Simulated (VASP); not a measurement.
# NiPtF6 (R-3) in VASP: single point with r2SCAN+U

Aim: the single point of NiPtF6 with r2SCAN+U.

Everything below comes from runs of VASP 6.6.1. Logs are shortened: lines on timing, memory, paths and dates and some standing lists are left out, and cuts for length are marked.

## Step 1: The cell of the first run

The structure is trigonal, space group R-3 (No. 148). The conventional cell has a = 4.933 Å, b = 4.933 Å, c = 13.688 Å, α = 90.00°, β = 90.00°, γ = 120.00°. Ni (site symmetry -3) has 6 F at 1.96 Å within 2.6 Å. F (site symmetry 1) has 1 Pt at 1.90 Å and 1 Ni at 1.96 Å within 2.5 Å. Pt (site symmetry -3) has 6 F at 1.90 Å within 2.5 Å.

## Step 2: Single point, r2SCAN+U, collinear spin, ferromagnetic start

POSCAR

```
NiPtF6
1.0
    2.4663784400      1.4239658400      4.5625499800
   -2.4663784400      1.4239658400      4.5625499800
    0.0000000000     -2.8479316900      4.5625499800
Ni F Pt
1 6 1
Direct
    0.5000000000      0.5000000000      0.5000000000
    0.2420000000      0.6270000000      0.8820000000
    0.8820000000      0.2420000000      0.6270000000
    0.6270000000      0.8820000000      0.2420000000
    0.7580000000      0.3730000000      0.1180000000
    0.1180000000      0.7580000000      0.3730000000
    0.3730000000      0.1180000000      0.7580000000
    0.0000000000      0.0000000000      0.0000000000
```

INCAR.step1

```
  ALGO = Normal
  EDIFF = 1E-4
  ENCUT = 520
  GGA = PE
  ISMEAR = -1
  ISPIN = 2
  LASPH = True
  LCHARG = False
  LDAU = True
  LDAUJ = 0.94 0 0
  LDAUL = 2 -1 -1
  LDAUTYPE = 1
  LDAUU = 3.18 0 0
  LMAXMIX = 4
  LREAL = False
  LWAVE = True
  MAGMOM = 1.92 0.03 0.03 0.03 0.03 0.03 0.03 0.04
  NBANDS = 45
  NELM = 150
  PREC = Accurate
  SIGMA = 0.1
```

INCAR.step2

```
  ALGO = Normal
  EDIFF = 1E-7
  ENCUT = 520
  ISIF = 2
  ISMEAR = -1
  ISPIN = 2
  ISTART = 1
  LASPH = True
  LCHARG = True
  LDAU = True
  LDAUJ = 0.94 0 0
  LDAUL = 2 -1 -1
  LDAUPRINT = 1
  LDAUTYPE = 1
  LDAUU = 3.18 0 0
  LELF = True
  LMAXMIX = 4
  LMIXTAU = True
  LORBIT = 11
  LREAL = False
  LVHAR = True
  LWAVE = False
  MAGMOM = 1.92 0.03 0.03 0.03 0.03 0.03 0.03 0.04
  METAGGA = R2SCAN
  NBANDS = 45
  NELM = 150
  PREC = Accurate
  SIGMA = 0.1
```

KPOINTS

```
k-points
0
Gamma
  5 5 5
```

Potentials or basis: VASP PAW PBE potentials, release 64 (Ni, F, Pt).

Command:

```console
$ cat potpaw_PBE.64/Ni/POTCAR potpaw_PBE.64/F/POTCAR potpaw_PBE.64/Pt/POTCAR > POTCAR
$ cp INCAR.step1 INCAR
$ mpirun -np 1 vasp_std > vasp.out
$ cp INCAR.step2 INCAR
$ mpirun -np 1 vasp_std > vasp.out
```

OUTCAR:

```text
EDIFF = 1E-7
   ENCUT = 520
   ISIF = 2
   ISMEAR = -1
   ISPIN = 2
   ISTART = 1
   LASPH = True
   LORBIT = 11
   LREAL = False
   METAGGA = R2SCAN
   NELM = 150
   PREC = Accurate

 ion  position               nearest neighbor table
   1  0.500  0.500  0.500-   3 1.96   6 1.96   5 1.96   2 1.96   4 1.96   7 1.96
   2  0.242  0.627  0.882-   8 1.90   1 1.96
   3  0.882  0.242  0.627-   8 1.90   1 1.96
   4  0.627  0.882  0.242-   8 1.90   1 1.96
   5  0.758  0.373  0.118-   8 1.90   1 1.96
   6  0.118  0.758  0.373-   8 1.90   1 1.96
   7  0.373  0.118  0.758-   8 1.90   1 1.96
   8  0.000  0.000  0.000-   2 1.90   5 1.90   3 1.90   6 1.90   4 1.90   7 1.90

  LATTYP: Found a trigonal (rhomboedric) cell.
 ALAT       =     5.3784350552
 COS(alpha) =     0.5794300947

  Lattice vectors:

 A1 = (   2.4663784400,   1.4239658400,   4.5625499800)
 A2 = (  -2.4663784400,   1.4239658400,   4.5625499800)
 A3 = (   0.0000000000,  -2.8479316900,   4.5625499800)

Analysis of symmetry for initial positions (statically):
=====================================================================
 Subroutine PRICEL returns:
 Original cell was already a primitive cell.

 Routine SETGRP: Setting up the symmetry group for a
 trigonal (rhombohedral) supercell.

 Subroutine GETGRP returns: Found  6 space group operations
 (whereof  6 operations were pure point group operations)
 out of a pool of 12 trial point group operations.

The static configuration has the point symmetry S_6 .

Analysis of symmetry for dynamics (positions and initial velocities):
=====================================================================
 Subroutine PRICEL returns:
 Original cell was already a primitive cell.

 Routine SETGRP: Setting up the symmetry group for a
 trigonal (rhombohedral) supercell.

 Subroutine GETGRP returns: Found  6 space group operations
 (whereof  6 operations were pure point group operations)
 out of a pool of 12 trial point group operations.

The dynamic configuration has the point symmetry S_6 .

Analysis of structural, dynamic, and magnetic symmetry:
=====================================================================
 Subroutine PRICEL returns:
 Original cell was already a primitive cell.

 Routine SETGRP: Setting up the symmetry group for a
 trigonal (rhombohedral) supercell.

 Subroutine GETGRP returns: Found  6 space group operations
 (whereof  6 operations were pure point group operations)
 out of a pool of 12 trial point group operations.

The overall configuration has the point symmetry S_6 .

 Subroutine INISYM returns: Found  6 space group operations
 (whereof  6 operations are pure point group operations),
 and found     1 'primitive' translations

----------------------------------------------------------------------------------------

                                     Primitive cell

  volume of cell :      96.1431

  direct lattice vectors                    reciprocal lattice vectors
     2.466378440  1.423965840  4.562549980     0.202726391  0.117044006  0.073058560
    -2.466378440  1.423965840  4.562549980    -0.202726391  0.117044006  0.073058560
     0.000000000 -2.847931690  4.562549980     0.000000000 -0.234088012  0.073058560

  length of vectors
     5.378435055  5.378435055  5.378436318     0.245224065  0.245224065  0.245223878

  position of ions in fractional coordinates (direct lattice)
     0.500000000  0.500000000  0.500000000
     0.242000000  0.627000000  0.882000000
     0.882000000  0.242000000  0.627000000
     0.627000000  0.882000000  0.242000000
[... 110 lines left out ...]
 LDA+U is selected, type is set to LDAUTYPE =  1
   angular momentum for each species LDAUL =     2   -1   -1
   U (eV)           for each species LDAUU =   3.2  0.0  0.0
   J (eV)           for each species LDAUJ =   0.9  0.0  0.0
   METAGGA = R2SCAN    functional components
   LHFCALC =     F    Hartree Fock is set to
   AEXX    =    0.0000 exact exchange contribution
   IVDW    =     0    specifies the selected vdW correction
   LEPSILON=     F    determine dielectric tensor
   LRPA    =     F    only Hartree local field effects (RPA)
 spin polarized calculation
  energy-cutoff  :      520.00
  volume of cell :       96.14
 maximum number of plane-waves:      2600
   NGX = 19   NGY = 19   NGZ = 19

atom =   1  type =  1  l = 2

 onsite density matrix

spin component  1

  0.9914 -0.0184 -0.0000 -0.0151 -0.0000
 -0.0184  1.0106 -0.0000 -0.0000 -0.0151
 -0.0000 -0.0000  0.9798  0.0000  0.0000
 -0.0151 -0.0000  0.0000  1.0106  0.0184
 -0.0000 -0.0151  0.0000  0.0184  0.9914

spin component  2

  0.6970  0.3172  0.0000  0.2451  0.0000
  0.3172  0.3976  0.0000  0.0000  0.2451
  0.0000  0.0000  0.9811 -0.0000  0.0000
  0.2451  0.0000 -0.0000  0.3976 -0.3172
  0.0000  0.2451  0.0000 -0.3172  0.6970

 occupancies and eigenvectors

  o =  0.1194  v =  0.0000  0.0000  0.0000  0.0000  0.0000  0.3485  0.0003  0.0000 -0.8215 -0.4513      0.0000  0.0000  0.0000  0.0000  0.0000  0.0000  0.0000  0.0000  0.0000  0.0000
  o =  0.1194  v =  0.0000  0.0000  0.0000  0.0000  0.0000  0.4513 -0.8215 -0.0000 -0.0003  0.3485      0.0000  0.0000  0.0000  0.0000  0.0000  0.0000  0.0000  0.0000  0.0000  0.0000
  o =  0.9752  v =  0.0000  0.0000  0.0000  0.0000  0.0000  0.5027  0.0004  0.0001  0.5702 -0.6497      0.0000  0.0000  0.0000  0.0000  0.0000  0.0000  0.0000  0.0000  0.0000  0.0000
  o =  0.9752  v =  0.0000  0.0000  0.0000  0.0000  0.0000 -0.6497 -0.5702  0.0001  0.0004 -0.5027      0.0000  0.0000  0.0000  0.0000  0.0000  0.0000  0.0000  0.0000  0.0000  0.0000
  o =  0.9753  v =  0.5273  0.0003  0.0002  0.5597 -0.6393  0.0000  0.0000  0.0000  0.0000  0.0000      0.0000  0.0000  0.0000  0.0000  0.0000  0.0000  0.0000  0.0000  0.0000  0.0000
  o =  0.9753  v =  0.6393  0.5597 -0.0001 -0.0003  0.5273  0.0000  0.0000  0.0000  0.0000  0.0000      0.0000  0.0000  0.0000  0.0000  0.0000  0.0000  0.0000  0.0000  0.0000  0.0000
  o =  0.9798  v =  0.0000 -0.0001 -1.0000  0.0001 -0.0002  0.0000  0.0000  0.0000  0.0000  0.0000      0.0000  0.0000  0.0000  0.0000  0.0000  0.0000  0.0000  0.0000  0.0000  0.0000
  o =  0.9811  v =  0.0000  0.0000  0.0000  0.0000  0.0000  0.0000 -0.0001 -1.0000  0.0001 -0.0001      0.0000  0.0000  0.0000  0.0000  0.0000  0.0000  0.0000  0.0000  0.0000  0.0000
  o =  1.0266  v =  0.3557  0.0003 -0.0000 -0.8287 -0.4321  0.0000  0.0000  0.0000  0.0000  0.0000      0.0000  0.0000  0.0000  0.0000  0.0000  0.0000  0.0000  0.0000  0.0000  0.0000
  o =  1.0266  v = -0.4321  0.8287 -0.0000  0.0003 -0.3557  0.0000  0.0000  0.0000  0.0000  0.0000      0.0000  0.0000  0.0000  0.0000  0.0000  0.0000  0.0000  0.0000  0.0000  0.0000

 number of electron      62.0000000 magnetization       1.9999997

 Free energy of the ion-electron system (eV)
  ---------------------------------------------------
  ext. energy  EPLUGINS =         0.00000000
  ---------------------------------------------------
  free energy    TOTEN  =       -96.08410537 eV

  energy without entropy =      -96.08410460  energy(sigma->0) =      -96.08410499

 E-fermi :   2.1147     XC(G=0): -10.6514

 val. band max:        0.5881665456   @ k =   0.4000   0.4000   0.0000
 cond. band min:       3.6119923870   @ k =   0.4000   0.4000   0.0000
 fundamental gap:      3.0238258414
 Fermi energy:         2.1147434478

 spin component 1

 k-point     1 :       0.0000    0.0000    0.0000
  band No.  band energies     occupation
      1     -23.9224      1.00000
      2     -23.2688      1.00000
      3     -23.2688      1.00000
      4     -23.0415      1.00000
      5     -22.9213      1.00000
      6     -22.9213      1.00000
[... 1047 lines left out ...]
     42      16.1561      0.00000
     43      16.2272      0.00000
 Fermi energy:         2.1147434478

 spin component 2

 k-point     1 :       0.0000    0.0000    0.0000
  band No.  band energies     occupation
      1     -23.8693      1.00000
      2     -23.1746      1.00000
      3     -23.1746      1.00000
      4     -22.9859      1.00000
      5     -22.8651      1.00000
      6     -22.8651      1.00000
[... 1047 lines left out ...]
     42      16.1839      0.00000
     43      16.3328      0.00000
 [bands above 43 left out]

------------------------ aborting loop because EDIFF is reached ----------------------------------------

  FORCE on cell =-STRESS in cart. coord.  units (eV):
  Direction    XX          YY          ZZ          XY          YZ          ZX
  --------------------------------------------------------------------------------------
  -------------------------------------------------------------------------------------
  Total        6.2826872      6.2827012      5.8039680      0.0000735     -0.0000000      0.0000000
  in kB      104.6978706    104.6981039     96.7202514      0.0012250     -0.0000001      0.0000000
  external PRESSURE =     102.0387420 kB  Pullay stress =       0.0000000 kB

 VOLUME and BASIS-vectors are now :
 -----------------------------------------------------------------------------
  energy-cutoff  :      520.00
  volume of cell :       96.14
      direct lattice vectors                 reciprocal lattice vectors
     2.466378440  1.423965840  4.562549980     0.202726391  0.117044006  0.073058560
    -2.466378440  1.423965840  4.562549980    -0.202726391  0.117044006  0.073058560
     0.000000000 -2.847931690  4.562549980     0.000000000 -0.234088012  0.073058560

 POSITION                                       TOTAL-FORCE (eV/Angst)
 -----------------------------------------------------------------------------------
      0.00000     -0.00000      6.84382        -0.000000     -0.000000      0.000000
     -0.94956     -1.27445      7.98903         1.066077     -0.187102     -0.607401
      1.57848     -0.18512      7.98903        -0.371004      1.016802     -0.607401
     -0.62893      1.45956      7.98903        -0.695074     -0.829700     -0.607401
      0.94956      1.27445      5.69862        -1.066077      0.187102      0.607401
     -1.57848      0.18512      5.69862         0.371004     -1.016802      0.607401
      0.62893     -1.45956      5.69862         0.695074      0.829700      0.607401
      0.00000      0.00000      0.00000        -0.000000      0.000000      0.000000
 -----------------------------------------------------------------------------------
    total drift:                                0.000000     -0.000000      0.000000

  FREE ENERGIE OF THE ION-ELECTRON SYSTEM (eV)
  ---------------------------------------------------
  free  energy   TOTEN  =       -96.0841053692 eV

  energy  without entropy=      -96.0841046036  energy(sigma->0) =      -96.08410499

 total charge

# of ion       s       p       d       tot
------------------------------------------
    1        0.292   0.408   8.130   8.830
    2        1.742   4.386   0.000   6.128
    3        1.742   4.386   0.000   6.128
    4        1.742   4.386   0.000   6.128
    5        1.742   4.386   0.000   6.128
    6        1.742   4.386   0.000   6.128
    7        1.742   4.386   0.000   6.128
    8        0.604   0.908   7.829   9.342
--------------------------------------------------
tot         11.347  27.633  15.959  54.940

 magnetization (x)

# of ion       s       p       d       tot
------------------------------------------
    1        0.007   0.006   1.813   1.826
    2        0.003   0.018   0.000   0.021
    3        0.003   0.018   0.000   0.021
    4        0.003   0.018   0.000   0.021
    5        0.003   0.018   0.000   0.021
    6        0.003   0.018   0.000   0.021
    7        0.003   0.018   0.000   0.021
    8        0.004   0.005   0.036   0.045
--------------------------------------------------
tot          0.027   0.119   1.849   1.995
```

Wall time 18 min (1 thread of AMD EPYC 7R13, shared host); peak memory 0.41 GiB.

What came out:

```
Free energy                                           : -96.0841 eV
Pressure                                              : 10.2 GPa
Largest force                                         : 1.241 eV/Å
Band gap on the k mesh                                : 3.02 eV
Net moment                                            : 2.00 μB per cell
Site moments                                          : Ni +1.83; F +0.02; Pt +0.04 μB
Valence electrons inside the program's atomic spheres : Ni 8.83; F 6.13; Pt 9.34
```

Forces in eV/Å, atoms in the order of the input:
```
Ni   0.000  0.000  0.000
F    1.066 -0.187 -0.607
F   -0.371  1.017 -0.607
F   -0.695 -0.830 -0.607
F   -1.066  0.187  0.607
F    0.371 -1.017  0.607
F    0.695  0.830  0.607
Pt   0.000  0.000  0.000
```

Eigenvalues of the final occupation matrices:
```
    site  spin  trace               eigenvalues
site 1 d     1   4.98  0.98 0.98 0.98 1.03 1.03
site 1 d     2   3.17  0.12 0.12 0.98 0.98 0.98
```

Caveat: the cell stands under pressure; the PAW data sets were made with another functional, which shifts forces and pressure a little; spin-orbit coupling is left out, which moves the levels of the heavy elements; a cell with one magnetic atom can't hold antiferromagnetic order, which such compounds often take.
